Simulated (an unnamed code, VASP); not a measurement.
# Ga2O3 (partly crystallised Ga2O3): VASP beside the unnamed code

One calculation is typed for both programs; each brings its own data sets. How far apart do they land? The structure shown is the start of the unnamed-code relaxation below; VASP solves that cell, so the two are compared at the walk's first step.

Method: plane waves, with VASP 6.6.1 beside it; PBE, in the unnamed code.

### Step 1. The structure

The cell holds 100 atoms: 40 Ga and 60 O. Its edges and angles: a = 9.647 Å, b = 10.509 Å, c = 10.817 Å, α = 88.7°, β = 92.3°, γ = 88.7°. As first built, before any earlier steps moved the atoms or strained the cell (in the runner's words): 100 atoms (40 Fe, 60 O) placed at random at 4.44 g/cm^3, melted at 5000 K for 10 ps at fixed volume with the Morse and Coulomb pair potential with partial charges (Pedone, Malavasi, Menziani, Cormack and Segre, J. Phys. Chem. B 110, 11780 (2006)). Quenched from 5000 K to 300 K at 100 K/ps and fixed volume, held 10 ps at zero pressure, then minimised at fixed cell. Then Fe was replaced by Ga and the cell scaled by 1.003 (the potential has no terms for the new elements, so the cell is a start for a DFT relaxation).

### Step 2. The unnamed code: relaxation, PBE

The unnamed code runs on its PAW soft_1 files.

The two programs are compared at the cell with which this relaxation starts, whose forces are those of its first step.

The input, input.yaml:

```yaml
crystal:
  lattice:
    - [9.64453, 0.11726, -0.20863]
    - [0.11609, 10.50721, 0.11823]
    - [-0.20654, 0.11823, 10.81465]
  atoms:
    - { symbol: Ga, position: [0.77977, 0.13568, 0.386] }
    - { symbol: Ga, position: [0.72193, 0.32664, 0.59714] }
    - { symbol: Ga, position: [0.24385, 0.69097, 0.07122] }
    - { symbol: Ga, position: [0.49137, 0.89357, 0.29415] }
    - { symbol: Ga, position: [0.4542, 0.74882, 0.56166] }
    - { symbol: Ga, position: [0.50373, 0.61934, 0.20358] }
    - { symbol: Ga, position: [0.26182, 0.44355, 0.95405] }
    - { symbol: Ga, position: [0.70601, 0.61448, 0.66032] }
    - { symbol: Ga, position: [0.46936, 0.70127, 0.85506] }
    - { symbol: Ga, position: [0.24096, 0.60877, 0.67024] }
    - { symbol: Ga, position: [0.304, 0.4198, 0.24652] }
    - { symbol: Ga, position: [0.21183, 0.13642, 0.87288] }
    - { symbol: Ga, position: [0.98692, 0.29209, 0.0608] }
    - { symbol: Ga, position: [0.99667, 0.32979, 0.75984] }
    - { symbol: Ga, position: [0.25983, 0.1286, 0.16978] }
    - { symbol: Ga, position: [0.94169, 0.88803, 0.30415] }
    - { symbol: Ga, position: [0.99856, 0.78236, 0.59728] }
    - { symbol: Ga, position: [0.74386, 0.52544, 0.95921] }
    - { symbol: Ga, position: [0.71952, 0.36806, 0.20475] }
    - { symbol: Ga, position: [0.05113, 0.2784, 0.33601] }
    - { symbol: Ga, position: [0.72921, 0.17683, 0.85072] }
    - { symbol: Ga, position: [0.50942, 0.26594, 0.04838] }
    - { symbol: Ga, position: [0.46179, 0.11993, 0.68858] }
    - { symbol: Ga, position: [0.98847, 0.55605, 0.21798] }
    - { symbol: Ga, position: [0.2207, 0.98797, 0.45787] }
    - { symbol: Ga, position: [0.46477, 0.96671, 0.96564] }
    - { symbol: Ga, position: [0.99354, 0.05501, 0.68278] }
    - { symbol: Ga, position: [0.47781, 0.40888, 0.7749] }
    - { symbol: Ga, position: [0.4807, 0.15374, 0.40614] }
    - { symbol: Ga, position: [0.73578, 0.07567, 0.10608] }
[... 64 atom lines left out ...]
    - { symbol: O, position: [0.59603, 0.47543, 0.28687] }
    - { symbol: O, position: [0.11702, 0.68157, 0.203] }
    - { symbol: O, position: [0.09424, 0.9965, 0.84219] }
    - { symbol: O, position: [0.58847, 0.11825, 0.96086] }
    - { symbol: O, position: [0.60924, 0.99716, 0.41652] }
    - { symbol: O, position: [0.36267, 0.02964, 0.80441] }
kpoints:
  mp_grid: { grid: [1, 1, 1] }
hamiltonian:
  xc: pbe
  pseudopotentials: { kind: paw, paw: { folder: soft_1 } }
scf:
  occupations: { method: fixed }
output:
  forces: true
  eigenvalues: true
  stress: true
relax:
  f_tol: 0.05
  max_steps: 70
```

Command:

```console
$ dft run input.yaml --threads 4 --pin off --max-ram 8192MiB --backend cpu --events-out ev --progress --plain --runs-dir out
```

Numbers of over 12 decimals in the logs are rounded to 6 here.

Output:

```text
Warning: output.stress: scf.convergence.dr2_threshold = 1e-7 eV (the SCF's general default) is looser than the 1e-8 eV advised for a printed stress (1e-10 eV for each atom of the cell: 100). What an SCF threshold leaves in a stress goes as its square root, and in the free energy as the threshold itself, and one threshold admits the most on a small cell: [figures from the program's tests cut] Every solve of this run a [...]
Engine: dft, aarch64-unknown-linux-gnu
Pseudopotentials: kind: paw
Pseudopotential: Ga, paw, valence charge 13, recommended cutoff 420 eV (normal), soft_1/Ga.paw
Pseudopotential: O, paw, valence charge 6, recommended cutoff 420 eV (normal), soft_1/O.paw
Functional definition: PBE
  parameter kappa = 0.804
  parameter beta = 0.066725
  exchange = pbe_x(kappa = kappa, mu = beta*pi^2/3)
  correlation = pbe_c(beta = beta)
Crystal: 100 atoms, lattice volume = 1095.185 Å³
Basis set: ecut = 420 eV, 21383 PW (Γ), exchange–correlation on 144×144×150 points (8 copies of the dense FFT grid, shifted against one another)
Bands: 540, of which v1, the nominal top of the filled ones, is band 440 counted from 1 (439 counted from 0)
Symmetry: 1 space group operations
Space group: P1 (ITA 1), of the structure as read, at distance tolerance 1.0e-4 Å
k-points: 1
Non-local potential: Ga, projectors of the file, l = 0: 2, l = 1: 2, l = 2: 3, l = 3: 1
Non-local potential: O, projectors of the file, l = 0: 2, l = 1: 2, l = 2: 1
PAW form: soft (Blöchl's): semilocal exchange-correlation on the pseudo side does not see the compensation charge
PAW one-centre angular grid: Ga, 590 points (default); XC on 64 Gauss nodes
PAW one-centre angular grid: O, 110 points (default); XC on 64 Gauss nodes
Initial density: superposition of atomic densities (chi_scale 0.1, normalization cell, long waves kept (reshape's long-wave potential 0.16 eV rms))
Initial wavefunctions: pseudopotential atomic-orbital guess
Functional: x = pbe(κ = 0.804, μ = 0.219515), c = pbe(β = 0.066725)
SCF iter   1: F=—  HF=-185413.389740 eV  |F-HF|=—  |Δ(HF+E_count)|=         —  Δρ=1.18e-1  dr2=7.45e1  ethr=3.10e-3  ⟨swp⟩=4.0  Hψ=1460  notcnv=0  defer=93
preconditioner: auto → Resta (q_TF=auto, 2.631 Å⁻¹)  ε∞=4.3  [insulator: Δε(μ)=2.347 eV  Ē_g=18.403 eV  n_scr=328 (ndim 8)  ℏωp=33.3 eV  f_vac=0.023  ε∞_Penn≈4.3]
SCF iter   2: F=—  HF=-185394.299384 eV  |F-HF|=—  |Δ(HF+E_count)|=    1.91e1  Δρ=5.28e-2  dr2=1.49e1  ethr=3.10e-3  ⟨swp⟩=3.0  Hψ=1011  notcnv=0  defer=94
SCF iter   3: F=—  HF=-185388.942608 eV  |F-HF|=—  |Δ(HF+E_count)|=    5.36e0  Δρ=1.61e-2  dr2=2.27e0  ethr=1.69e-3  ⟨swp⟩=3.0  Hψ=832  notcnv=0  defer=94
SCF iter   4: F=—  HF=-185388.358276 eV  |F-HF|=—  |Δ(HF+E_count)|=   5.84e-1  Δρ=4.99e-3  dr2=2.49e-1  ethr=2.58e-4  ⟨swp⟩=2.0  Hψ=831  notcnv=0  defer=98
SCF iter   5: F=—  HF=-185388.490253 eV  |F-HF|=—  |Δ(HF+E_count)|=   1.32e-1  Δρ=3.20e-3  dr2=9.16e-2  ethr=2.83e-5  ⟨swp⟩=2.0  Hψ=1045  notcnv=0  defer=98
SCF iter   6: F=—  HF=-185388.520022 eV  |F-HF|=—  |Δ(HF+E_count)|=   2.98e-2  Δρ=9.15e-4  dr2=8.53e-3  ethr=1.04e-5  ⟨swp⟩=3.0  Hψ=880  notcnv=0  defer=98
SCF iter   7: F=—  HF=-185388.522978 eV  |F-HF|=—  |Δ(HF+E_count)|=   2.96e-3  Δρ=5.52e-4  dr2=3.30e-3  ethr=9.69e-7  ⟨swp⟩=2.0  Hψ=887  notcnv=0  defer=98
SCF iter   8: F=—  HF=-185388.523631 eV  |F-HF|=—  |Δ(HF+E_count)|=   6.53e-4  Δρ=1.12e-4  dr2=2.56e-4  ethr=3.75e-7  ⟨swp⟩=2.0  Hψ=835  notcnv=0  defer=98
SCF iter   9: F=—  HF=-185388.523982 eV  |F-HF|=—  |Δ(HF+E_count)|=   3.52e-4  Δρ=7.55e-5  dr2=6.74e-5  ethr=2.90e-8  ⟨swp⟩=2.0  Hψ=887  notcnv=0  defer=98
SCF iter  10: F=-185388.523999 eV  HF=-185388.524000 eV  |F-HF|=1.16e-6  |Δ(HF+E_count)|=   1.75e-5  Δρ=4.43e-5  dr2=2.07e-5  ethr=7.10e-9  ⟨swp⟩=13.0  Hψ=2795  notcnv=0
SCF 1 converged in 10 iterations: F = -185388.523999 eV  dr2 = 2.07e-5
  greatest PAW one-centre occupation: 0.998 electrons in one spin orbital (limit 2), on the Ga atom at site 16 (counted from 0), in its partial waves of l = 2
[...]
--- Relaxed structure (4 steps of the walk, 4 accepted, 0 SCFs on fresh bases) ---
  F+E_penalty+E_count = -185388.56151289 eV   max|allowed force component| = 4.251e-2 eV/Å
  atoms:
    - { symbol: Ga, position: [0.780737, 0.134922, 0.386331] }
    - { symbol: Ga, position: [0.722324, 0.325437, 0.598482] }
    - { symbol: Ga, position: [0.242807, 0.691878, 0.071275] }
    - { symbol: Ga, position: [0.492036, 0.893103, 0.294185] }
    - { symbol: Ga, position: [0.454701, 0.748684, 0.561489] }
    - { symbol: Ga, position: [0.502757, 0.619571, 0.203784] }
    - { symbol: Ga, position: [0.260422, 0.443323, 0.954739] }
    - { symbol: Ga, position: [0.706147, 0.613448, 0.660366] }
    - { symbol: Ga, position: [0.471386, 0.700744, 0.857153] }
    - { symbol: Ga, position: [0.242273, 0.609494, 0.671700] }
    - { symbol: Ga, position: [0.303113, 0.419961, 0.245974] }
    - { symbol: Ga, position: [0.212941, 0.138047, 0.872884] }
    - { symbol: Ga, position: [0.987017, 0.293170, 0.063468] }
    - { symbol: Ga, position: [0.997403, 0.330787, 0.760863] }
    - { symbol: Ga, position: [0.258712, 0.127631, 0.169760] }
    - { symbol: Ga, position: [0.940753, 0.886696, 0.302983] }
    - { symbol: Ga, position: [0.999488, 0.783152, 0.597158] }
    - { symbol: Ga, position: [0.743052, 0.524519, 0.959441] }
    - { symbol: Ga, position: [0.716934, 0.366877, 0.203789] }
    - { symbol: Ga, position: [0.050675, 0.278849, 0.336338] }
    - { symbol: Ga, position: [0.729807, 0.176799, 0.852553] }
    - { symbol: Ga, position: [0.506883, 0.263810, 0.047057] }
    - { symbol: Ga, position: [0.462792, 0.120417, 0.687929] }
    - { symbol: Ga, position: [0.985791, 0.557161, 0.217431] }
[...]
- { symbol: Ga, position: [0.487110, 0.470798, 0.445254] }
    - { symbol: Ga, position: [0.00130506, 0.503547, 0.534518] }
    - { symbol: Ga, position: [0.713284, 0.801130, 0.091331] }
    - { symbol: Ga, position: [0.720754, 0.952475, 0.577225] }
    - { symbol: Ga, position: [0.774267, 0.687246, 0.372653] }
    - { symbol: Ga, position: [0.234285, 0.262212, 0.554425] }
    - { symbol: Ga, position: [0.785986, 0.853583, 0.856127] }
    - { symbol: Ga, position: [0.221786, 0.876919, 0.785954] }
    - { symbol: O, position: [0.132135, 0.665710, 0.513166] }
    - { symbol: O, position: [0.902326, 0.552888, 0.375499] }
    - { symbol: O, position: [0.636984, 0.777077, 0.603221] }
    - { symbol: O, position: [0.866789, 0.065391, 0.532063] }
    - { symbol: O, position: [0.347545, 0.283476, 0.143477] }
    - { symbol: O, position: [0.353892, 0.546442, 0.825385] }
    - { symbol: O, position: [0.135956, 0.152050, 0.438736] }
    - { symbol: O, position: [0.364799, 0.773363, 0.709555] }
    - { symbol: O, position: [0.389047, 0.313221, 0.904029] }
    - { symbol: O, position: [0.643779, 0.234344, 0.471006] }
    - { symbol: O, position: [0.367559, 0.048351, 0.296310] }
    - { symbol: O, position: [0.367953, 0.769152, 0.199882] }
    - { symbol: O, position: [0.577980, 0.930693, 0.134481] }
    - { symbol: O, position: [0.370536, 0.088615, 0.537726] }
    - { symbol: O, position: [0.624292, 0.201969, 0.197539] }
    - { symbol: O, position: [0.124327, 0.931907, 0.604438] }
    - { symbol: O, position: [0.402585, 0.296711, 0.652682] }
    - { symbol: O, position: [0.648444, 0.317139, 0.759053] }
    - { symbol: O, position: [0.106242, 0.730027, 0.754422] }
    - { symbol: O, position: [0.814134, 0.929671, 0.010568] }
    - { symbol: O, position: [0.905303, 0.359336, 0.599964] }
    - { symbol: O, position: [0.591474, 0.727110, 0.336886] }
    - { symbol: O, position: [0.857628, 0.285897, 0.318174] }
    - { symbol: O, position: [0.387324, 0.321395, 0.394948] }
[...]
- { symbol: O, position: [0.832786, 0.200688, 0.014419] }
    - { symbol: O, position: [0.409407, 0.573826, 0.579916] }
    - { symbol: O, position: [0.596325, 0.476088, 0.286791] }
    - { symbol: O, position: [0.115710, 0.682069, 0.203238] }
    - { symbol: O, position: [0.094077, 0.997662, 0.842157] }
    - { symbol: O, position: [0.587836, 0.116939, 0.960957] }
    - { symbol: O, position: [0.610803, 0.997024, 0.415867] }
    - { symbol: O, position: [0.363397, 0.029376, 0.803864] }
```

Wall time 1.9 min (4 threads of Arm Neoverse V1, shared host); peak memory 1.8 GiB.

### Step 3. VASP: single point, PBE, start cell, pair 1

The same cell, functional and mesh now go to VASP, with its own data sets.

Lines of VASP's logs that name or quote its potential files are left out.

The input, INCAR:

```
SYSTEM = Ga2O3
PREC = Accurate
ENCUT = 520
EDIFF = 1E-06
NELM = 120
ISMEAR = 0
SIGMA = 0.01
LREAL = Auto
ALGO = Normal
GGA = PE
NBANDS = 512
LORBIT = 11
LWAVE = .FALSE.
LCHARG = .FALSE.
ISIF = 2
LASPH = .TRUE.
GGA_COMPAT = .FALSE.
EFERMI = MIDGAP
NCORE = 2
```

The input, POSCAR:

```
Ga2O3
1.0
    9.6445300000      0.1172600000     -0.2086300000
    0.1160900000     10.5072100000      0.1182300000
   -0.2065400000      0.1182300000     10.8146500000
Ga O
40 60
Direct
    0.7797656261      0.1356809329      0.3859987097
    0.7219340622      0.3266372069      0.5971435771
    0.2438474563      0.6909718692      0.0712163862
    0.4913687024      0.8935677817      0.2941535541
    0.4542029412      0.7488225153      0.5616572958
    0.5037309594      0.6193426231      0.2035820403
    0.2618226913      0.4435527330      0.9540468557
    0.7060113983      0.6144774205      0.6603214614
    0.4693639436      0.7012678176      0.8550635023
    0.2409613191      0.6087726959      0.6702386637
    0.3040045701      0.4197980963      0.2465166921
    0.2118348462      0.1364167956      0.8728776748
    0.9869168537      0.2920932728      0.0608032877
    0.9966740305      0.3297919876      0.7598438041
    0.2598298398      0.1286030590      0.1697792864
    0.9416869113      0.8880300457      0.3041496810
    0.9985595492      0.7823573490      0.5972760440
    0.7438639637      0.5254360169      0.9592145875
    0.7195229352      0.3680635646      0.2047498453
    0.0511254325      0.2783972474      0.3360119276
    0.7292091014      0.1768321406      0.8507189813
    0.5094204067      0.2659359727      0.0483824044
    0.4617951097      0.1199308806      0.6885812195
    0.9884742985      0.5560486236      0.2179805878
    0.2207029194      0.9879678843      0.4578731450
    0.4647730970      0.9667107586      0.9656411810
    0.9935408646      0.0550072609      0.6827755796
    0.4778128946      0.4088769079      0.7748974389
    0.4807011880      0.1537434299      0.4061445912
    0.7357772759      0.0756699898      0.1060837614
[... 64 atom lines left out ...]
    0.5960330704      0.4754251662      0.2868739036
    0.1170200718      0.6815679894      0.2029961316
    0.0942358904      0.9965041417      0.8421857156
    0.5884712611      0.1182514753      0.9608625233
    0.6092434897      0.9971643298      0.4165194186
    0.3626721532      0.0296431836      0.8044143433
```

The input, KPOINTS:

```
Automatic mesh
0
Gamma
1 1 1
0 0 0
```

The projector-augmented-wave data sets are Ga_d and O (PBE family, release 64).

Command:

```console
$ mpirun -np 8 vasp_gam
```

Output:

```text
[banner, memory and clock lines left out]
running    8 mpi-ranks, on    1 nodes
[...]
LDA part: xc-table for (Slater+PW92), standard interpolation
 POSCAR, INCAR and KPOINTS ok, starting setup
[...]
entering main loop
       N       E                     dE             d eps       ncg     rms          rms(c)
DAV:   1     0.261409941666E+05    0.26141E+05   -0.30224E+05  1024   0.364E+03
DAV:   2     0.622221644947E+04   -0.19919E+05   -0.18972E+05  1024   0.106E+03
DAV:   3     0.304822083183E+03   -0.59174E+04   -0.55954E+04  1280   0.395E+02
DAV:   4    -0.575169081702E+03   -0.87999E+03   -0.84851E+03  1176   0.159E+02
[...]
DAV:  20    -0.583625511831E+03   -0.43004E-06   -0.16426E-05  1480   0.300E-02    0.475E-03
DAV:  21    -0.583625513739E+03   -0.19081E-05   -0.25411E-05  1048   0.216E-02    0.346E-03
DAV:  22    -0.583625513684E+03    0.55006E-07   -0.24475E-06   776   0.877E-03
   1 F= -.58362551E+03 E0= -.58362551E+03  d E =0.000000E+00
```

OUTCAR, selected parts (step 3):

```text
  FREE ENERGIE OF THE ION-ELECTRON SYSTEM (eV)
  ---------------------------------------------------
  free  energy   TOTEN  =      -583.6255136836 eV

  energy  without entropy=     -583.6255136836  energy(sigma->0) =     -583.62551368
```

The run ends at a pressure of 2.60 GPa, with forces up to 0.25 eV/Å.

### Step 4. Differences

Known differences besides the potentials themselves: fixed occupations in the unnamed code, narrow Gaussian smearing in VASP; the cutoff is 420 eV in the unnamed code and 520 eV in VASP (PREC = Accurate, projectors in real space). Total energies have different zeros and are not compared.

Forces on 9 of the 100 atoms, those with the largest forces and the largest differences (eV/Å; atoms numbered as in POSCAR):

| atom | unnamed code x, y, z | VASP x, y, z |
| --- | --- | --- |
| Ga2 | -0.245, -0.080, 0.003 | -0.224, -0.105, 0.002 |
| Ga16 | -0.198, -0.004, -0.058 | -0.169, 0.023, -0.079 |
| Ga37 | 0.109, -0.035, 0.069 | 0.072, -0.074, 0.102 |
| O43 | 0.195, 0.050, 0.043 | 0.212, 0.079, 0.044 |
| O55 | -0.038, -0.019, 0.036 | -0.064, -0.049, 0.093 |
| O61 | 0.213, 0.004, 0.003 | 0.205, -0.004, -0.014 |
| O76 | -0.196, 0.053, 0.032 | -0.208, 0.020, 0.043 |
| O90 | 0.181, -0.065, 0.024 | 0.203, -0.064, 0.041 |
| O97 | -0.164, -0.011, 0.032 | -0.211, -0.028, 0.071 |

The forces differ by 18 meV/Å r.m.s., which is 27.4 % of the r.m.s. force of 0.065 eV/Å (both taken over all components).

### Step 5. The unnamed code: relaxation, PBE

The two programs are compared at the cell with which this relaxation starts, whose forces are those of its first step. The cell compared in this pair holds 1106.14 Å³, against 1095.18 Å³ for the pair before.

The structure compared here is the start of the unnamed-code relaxation; VASP solves that cell, so the two are compared at the walk's first step.

input.yaml: that of step 2 with these lines changed.

```diff
@@ -2,5 +2,5 @@
   lattice:
-    - [9.64453, 0.11726, -0.20863]
-    - [0.11609, 10.50721, 0.11823]
-    - [-0.20654, 0.11823, 10.81465]
+    - [9.74312, 0.21468, -0.20863]
+    - [0.22233, 10.50838, 0.11823]
+    - [-0.20745, 0.11614, 10.81465]
   atoms:
```

Command:

```console
$ dft run input.yaml --threads 4 --pin off --max-ram 8192MiB --backend cpu --events-out ev --progress --plain --runs-dir out
```

Output:

```text
[...]
Crystal: 100 atoms, lattice volume = 1106.136 Å³
Basis set: ecut = 420 eV, 21627 PW (Γ), exchange–correlation on 144×144×150 points (8 copies of the dense FFT grid, shifted against one another)
Bands: 540, of which v1, the nominal top of the filled ones, is band 440 counted from 1 (439 counted from 0)
Symmetry: 1 space group operations
[...]
k-points: 1
[...]
- { symbol: O, position: [0.903009, 0.553740, 0.374656] }
    - { symbol: O, position: [0.633804, 0.777224, 0.603289] }
    - { symbol: O, position: [0.864175, 0.064404, 0.531060] }
    - { symbol: O, position: [0.351909, 0.283830, 0.144118] }
    - { symbol: O, position: [0.353252, 0.546756, 0.822476] }
    - { symbol: O, position: [0.136343, 0.151794, 0.437322] }
    - { symbol: O, position: [0.361980, 0.774932, 0.709043] }
[...]
- { symbol: O, position: [0.091765, 0.995398, 0.842640] }
    - { symbol: O, position: [0.590064, 0.119306, 0.961123] }
    - { symbol: O, position: [0.607652, 0.996273, 0.416989] }
    - { symbol: O, position: [0.362526, 0.029767, 0.806103] }
```

The job ended after 1.9 min (4 threads of Arm Neoverse V1, shared host; peak memory 1.9 GiB).

(Continued in part 2 of 2.)

[Lines on the potential files, build, host, timing and source positions are cut from VASP's logs without a mark.]

[Logs are printed without paths, hosts, clocks, repeated set-up lines and the standing remarks that a program may print on its own settings, such as how far it seeks lower states.]

[Hosts, paths, dates, database ids (printed as entryN), source tags and the programs' standing remarks are cut or masked in the printed files.]

[VASP runs that did not converge can be left out without a line of their own.]
